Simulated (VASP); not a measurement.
# TeRh (P6_3/mmc) in VASP: a series of runs

One crystal, TeRh, is run at these levels: PBE; tasks: single point, relaxation of cell and atoms.

Program: VASP 6.6.1. These are calculated values, not measurements. Logs are shortened: lines on timing, memory, paths and dates and some standing lists are left out, and cuts for length are marked.

## (1) Starting point

Symmetry: P6_3/mmc, No. 194, hexagonal system. Conventional cell: a = 3.990 Å, b = 3.990 Å, c = 5.660 Å, α = 90.00°, β = 90.00°, γ = 120.00°. Te (site symmetry -6m2) has 6 Rh at 2.70 Å as nearest neighbours. Around Rh (site symmetry -3m) lie 6 Te at 2.70 Å and 2 Rh at 2.83 Å.

## (2) Single point, PBE

Input file INCAR:

```
SYSTEM = TeRh
PREC = Accurate
ENCUT = 520
EDIFF = 1E-6
ISMEAR = 0
SIGMA = 0.1
LREAL = .False.
LASPH = .True.
NELM = 100
ALGO = Normal
ISIF = 2
LWAVE = .False.
LCHARG = .False.
GGA = PE
NBANDS = 29
```

Input file KPOINTS:

```
Automatic mesh
0
Gamma
  6 6 4
  0 0 0
```

Input file POSCAR:

```
TeRh
1.0
    3.9899990000      0.0000000000      0.0000000000
   -1.9950000000      3.4554410000      0.0000000000
    0.0000000000      0.0000000000      5.6600000000
Te Rh
2 2
Direct
    0.3333330000      0.6666670000      0.2500000000
    0.6666670000      0.3333330000      0.7500000000
    0.0000000000      0.0000000000      0.0000000000
    0.0000000000      0.0000000000      0.5000000000
```

Potentials or basis: VASP PAW PBE potentials, release 64 (Te, Rh_pv).

The run is started by

```sh
$ cat potpaw_PBE.64/Te/POTCAR potpaw_PBE.64/Rh_pv/POTCAR > POTCAR
$ mpirun -np 1 vasp_std > vasp.out
```

OUTCAR:

```text
SYSTEM = TeRh
   PREC = Accurate
   ENCUT = 520
   EDIFF = 1E-6
   ISMEAR = 0
   LREAL = .False.
   LASPH = .True.
   NELM = 100
   ISIF = 2
   GGA = PE

 ion  position               nearest neighbor table
   1  0.333  0.667  0.250-   3 2.70   4 2.70   3 2.70   4 2.70   3 2.70   4 2.70   2 3.65   2 3.65
                             2 3.65   2 3.65   2 3.65   2 3.65
   2  0.667  0.333  0.750-   3 2.70   4 2.70   3 2.70   4 2.70   3 2.70   4 2.70   1 3.65   1 3.65
                             1 3.65   1 3.65   1 3.65   1 3.65
   3  0.000  0.000  0.000-   1 2.70   2 2.70   2 2.70   1 2.70   2 2.70   1 2.70   4 2.83   4 2.83

   4  0.000  0.000  0.500-   1 2.70   2 2.70   2 2.70   1 2.70   2 2.70   1 2.70   3 2.83   3 2.83

  LATTYP: Found a hexagonal cell.
 ALAT       =     3.9899990000
 C/A-ratio  =     1.4185467214

  Lattice vectors:

 A1 = (   3.9899990000,   0.0000000000,   0.0000000000)
 A2 = (  -1.9950000000,   3.4554410000,   0.0000000000)
 A3 = (   0.0000000000,   0.0000000000,   5.6600000000)

Analysis of symmetry for initial positions (statically):
=====================================================================
 Subroutine PRICEL returns:
 Original cell was already a primitive cell.

 Routine SETGRP: Setting up the symmetry group for a
 hexagonal supercell.

 Subroutine GETGRP returns: Found 24 space group operations
 (whereof 12 operations were pure point group operations)
 out of a pool of 24 trial point group operations.

The static configuration has the point symmetry D_3d.
 The point group associated with its full space group is D_6h.

Analysis of symmetry for dynamics (positions and initial velocities):
=====================================================================
 Subroutine PRICEL returns:
 Original cell was already a primitive cell.

 Routine SETGRP: Setting up the symmetry group for a
 hexagonal supercell.

 Subroutine GETGRP returns: Found 24 space group operations
 (whereof 12 operations were pure point group operations)
 out of a pool of 24 trial point group operations.

The dynamic configuration has the point symmetry D_3d.
 The point group associated with its full space group is D_6h.

 Subroutine INISYM returns: Found 24 space group operations
 (whereof 12 operations are pure point group operations),
 and found     1 'primitive' translations

----------------------------------------------------------------------------------------

                                     Primitive cell

  volume of cell :      78.0356

  direct lattice vectors                    reciprocal lattice vectors
     3.989999000  0.000000000  0.000000000     0.250626629  0.144699367  0.000000000
    -1.995000000  3.455441000  0.000000000     0.000000000  0.289398661  0.000000000
     0.000000000  0.000000000  5.660000000     0.000000000  0.000000000  0.176678445

  length of vectors
     3.989999000  3.989999687  5.660000000     0.289398711  0.289398661  0.176678445

  position of ions in fractional coordinates (direct lattice)
     0.333333000  0.666667000  0.250000000
     0.666667000  0.333333000  0.750000000
     0.000000000  0.000000000  0.000000000
     0.000000000  0.000000000  0.500000000

  ion indices of the primitive-cell ions
   primitive index   ion index
                 1           1
                 2           2
                 3           3
                 4           4

----------------------------------------------------------------------------------------

 KPOINTS: Automatic mesh

Automatic generation of k-mesh.
 Grid dimensions read from file:
 generate k-points for:    6    6    4

 Generating k-lattice:

  Cartesian coordinates                     Fractional coordinates (reciprocal lattice)
     0.041771105  0.024116561  0.000000000     0.166666667  0.000000000  0.000000000
     0.000000000  0.048233110  0.000000000     0.000000000  0.166666667  0.000000000
     0.000000000  0.000000000  0.044169611     0.000000000  0.000000000  0.250000000

  Length of vectors
     0.048233119  0.048233110  0.044169611

  Shift w.r.t. Gamma in fractional coordinates (k-lattice)
     0.000000000  0.000000000  0.000000000

 Subroutine IBZKPT returns following result:
 ===========================================

 Found     21 irreducible k-points:

 Following reciprocal coordinates:
            Coordinates               Weight
  0.000000  0.000000  0.000000      1.000000
  0.166667  0.000000  0.000000      6.000000
  0.333333  0.000000  0.000000      6.000000
  0.500000  0.000000  0.000000      3.000000
  0.166667  0.166667  0.000000      6.000000
  0.333333  0.166667  0.000000     12.000000
[... 13 lines left out ...]
  0.333333  0.166667  0.500000     12.000000
  0.333333  0.333333  0.500000      2.000000
   k-points           NKPTS =     21   k-points in BZ     NKDIM =     21   number of bands    NBANDS=     29
   number of dos      NEDOS =    301   number of ions     NIONS =      4
   total plane-waves  NPLWV =  37800
   dimension x,y,z NGX =    30 NGY =   30 NGZ =   42
   dimension x,y,z NGXF=    60 NGYF=   60 NGZF=   84
   ions per type =               2   2
   NGX,Y,Z   is equivalent  to a cutoff of  12.50, 12.50, 12.34 a.u.
   NGXF,Y,Z  is equivalent  to a cutoff of  25.00, 25.00, 24.67 a.u.
 SYSTEM =  TeRh
   PREC   = accura    normal or accurate (medium, high low for compatibility)
   ISTART =      0    job   : 0-new  1-cont  2-samecut
   ICHARG =      2    charge: 1-file 2-atom 10-const
   ISPIN  =      1    spin polarized calculation?
   LNONCOLLINEAR =      F non collinear calculations
   LSORBIT =      F    spin-orbit coupling
   LASPH  =      T    aspherical Exc in radial PAW
   ENCUT  =  520.0 eV  38.22 Ry    6.18 a.u.   7.42  7.42 10.52*2*pi/ulx,y,z
   NELM   =    100;   NELMIN=  2; NELMDL= -5     # of ELM steps
   EDIFF  = 0.1E-05   stopping-criterion for ELM
   LREAL  =      F    real-space projection
   EDIFFG = 0.1E-04   stopping-criterion for IOM
   NSW    =      0    number of steps for IOM
   IBRION =     -1    ionic relax: 0-MD 1-quasi-New 2-CG
   NFREE  =      0    steps in history (QN), initial steepest desc. (CG)
   ISIF   =      2    stress and relaxation
   ISYM   =      2    0-nonsym 1-usesym 2-fastsym
   POTIM  = 0.5000    time-step for ionic-motion
   TEBEG  =    0.0;   TEEND  =   0.0 temperature during run
   PSTRESS=    0.0 pullay stress
   NELECT =      42.0000    total number of electrons
   NUPDOWN=      -1.0000    fix difference up-down
   EMIN   =  10.00;   EMAX   =-10.00  energy-range for DOS
   EFERMI =   0.00;   METHOD = LEGACY
   ISMEAR =     0;   SIGMA  =   0.10  broadening in eV -4-tet -1-fermi 0-gaus
   EFERMI_NEDOS =   21; number of points for ismear=-14 and -15
   IALGO  =     38    algorithm
   IMIX   =      4    mixing-type and parameters
     AMIX     =   0.40;   BMIX     =  1.00
     AMIX_MAG =   1.60;   BMIX_MAG =  1.00
  volume/ion in A,a.u.               =      19.51       131.65
  Fermi-wavevector in a.u.,A,eV,Ry     =   1.331661  2.516474 24.127499  1.773321
  Thomas-Fermi vector in A             =   2.460655
   LORBIT       =      0    0 simple, 1 ext, 2 COOP (PROOUT), +10 PAW based schemes
   GGA     = PE    functional components
   LHFCALC =     F    Hartree Fock is set to
   AEXX    =    0.0000 exact exchange contribution
   IVDW    =     0    specifies the selected vdW correction
   LEPSILON=     F    determine dielectric tensor
   LRPA    =     F    only Hartree local field effects (RPA)
 non-spin polarized calculation
 Gauss-broadening in eV      SIGMA  =   0.10
  energy-cutoff  :      520.00
  volume of cell :       78.04
 maximum number of plane-waves:      2116
 NGX is ok and might be reduce to    30
   NGX = 15   NGY = 15   NGZ = 21

 number of electron      42.0000024 magnetization

 Free energy of the ion-electron system (eV)
  ---------------------------------------------------
  ext. energy  EPLUGINS =         0.00000000
  ---------------------------------------------------
  free energy    TOTEN  =       -21.94427067 eV

  energy without entropy =      -21.92800194  energy(sigma->0) =      -21.93613631

 E-fermi :  10.6755     XC(G=0): -11.6835

 val. band max:       10.6717297075   @ k =   0.3333   0.0000   0.0000
 cond. band min:      10.7369581213   @ k =   0.1667   0.0000   0.2500
 fundamental gap:      0.0652284138
 Fermi energy:        10.6755094122

 k-point     1 :       0.0000    0.0000    0.0000
  band No.  band energies     occupation
      1     -35.8443      2.00000
      2     -35.6868      2.00000
      3     -35.6868      2.00000
      4     -35.6617      2.00000
      5     -35.6617      2.00000
      6     -35.6004      2.00000
[... 21 lines left out ...]
     28      16.0339      0.00000
     29      19.4875      0.00000

 k-point     2 :       0.1667    0.0000    0.0000
  band No.  band energies     occupation
      1     -35.8437      2.00000
      2     -35.6891      2.00000
      3     -35.6874      2.00000
      4     -35.6635      2.00000
      5     -35.6620      2.00000
      6     -35.6001      2.00000
[... 21 lines left out ...]
     28      17.2987      0.00000
     29      17.4440      0.00000

 k-point     3 :       0.3333    0.0000    0.0000
  band No.  band energies     occupation
      1     -35.8426      2.00000
      2     -35.6938      2.00000
      3     -35.6887      2.00000
      4     -35.6670      2.00000
      5     -35.6626      2.00000
      6     -35.5996      2.00000
[... 21 lines left out ...]
     28      16.4123      0.00000
     29      18.5158      0.00000

 k-point     4 :       0.5000    0.0000    0.0000
  band No.  band energies     occupation
      1     -35.8420      2.00000
      2     -35.6962      2.00000
      3     -35.6893      2.00000
      4     -35.6687      2.00000
      5     -35.6629      2.00000
      6     -35.5993      2.00000
[... 501 lines left out ...]
     28      17.0230      0.00000
     29      18.0471      0.00000

 k-point    20 :       0.3333    0.1667    0.5000
  band No.  band energies     occupation
      1     -35.7216      2.00000
      2     -35.7216      2.00000
      3     -35.6814      2.00000
      4     -35.6814      2.00000
      5     -35.6772      2.00000
      6     -35.6772      2.00000
[... 21 lines left out ...]
     28      17.5437      0.00000
     29      18.7766      0.00000

 k-point    21 :       0.3333    0.3333    0.5000
  band No.  band energies     occupation
      1     -35.7214      2.00000
      2     -35.7214      2.00000
      3     -35.6799      2.00000
      4     -35.6799      2.00000
      5     -35.6799      2.00000
      6     -35.6799      2.00000
[... 21 lines left out ...]
     28      16.9082      0.00000
     29      19.1925      0.00000

------------------------ aborting loop because EDIFF is reached ----------------------------------------

  FORCE on cell =-STRESS in cart. coord.  units (eV):
  Direction    XX          YY          ZZ          XY          YZ          ZX
  --------------------------------------------------------------------------------------
  -------------------------------------------------------------------------------------
  Total        2.6022584      2.6022591      2.8014969     -0.0000004      0.0000000      0.0000000
  in kB       53.4279232     53.4279388     57.5185627     -0.0000077      0.0000000      0.0000000
  external PRESSURE =      54.7914749 kB  Pullay stress =       0.0000000 kB

 VOLUME and BASIS-vectors are now :
 -----------------------------------------------------------------------------
  energy-cutoff  :      520.00
  volume of cell :       78.04
      direct lattice vectors                 reciprocal lattice vectors
     3.989999000  0.000000000  0.000000000     0.250626629  0.144699367  0.000000000
    -1.995000000  3.455441000  0.000000000     0.000000000  0.289398661  0.000000000
     0.000000000  0.000000000  5.660000000     0.000000000  0.000000000  0.176678445

 POSITION                                       TOTAL-FORCE (eV/Angst)
 -----------------------------------------------------------------------------------
     -0.00000      2.30363      1.41500         0.000000     -0.000000      0.000000
      1.99500      1.15181      4.24500        -0.000000      0.000000      0.000000
      0.00000      0.00000      0.00000        -0.000000     -0.000000      0.000000
      0.00000      0.00000      2.83000        -0.000000     -0.000000      0.000000
 -----------------------------------------------------------------------------------
    total drift:                               -0.000448      0.000573      0.000018

  FREE ENERGIE OF THE ION-ELECTRON SYSTEM (eV)
  ---------------------------------------------------
  free  energy   TOTEN  =       -21.9442706744 eV

  energy  without entropy=      -21.9280019362  energy(sigma->0) =      -21.93613631
```

Run time: 22 s. Hardware: 1 thread of Intel Xeon 6975P-C (Granite Rapids), shared host; peak memory 0.2 GiB.

What came out:

* Free energy: -21.9443 eV
* Pressure: 5.5 GPa
* Band gap on the k mesh: none (metal or under the smearing width)

Spin-orbit coupling is left out, which matters for the levels of Te.

[end of part 1 of 2]
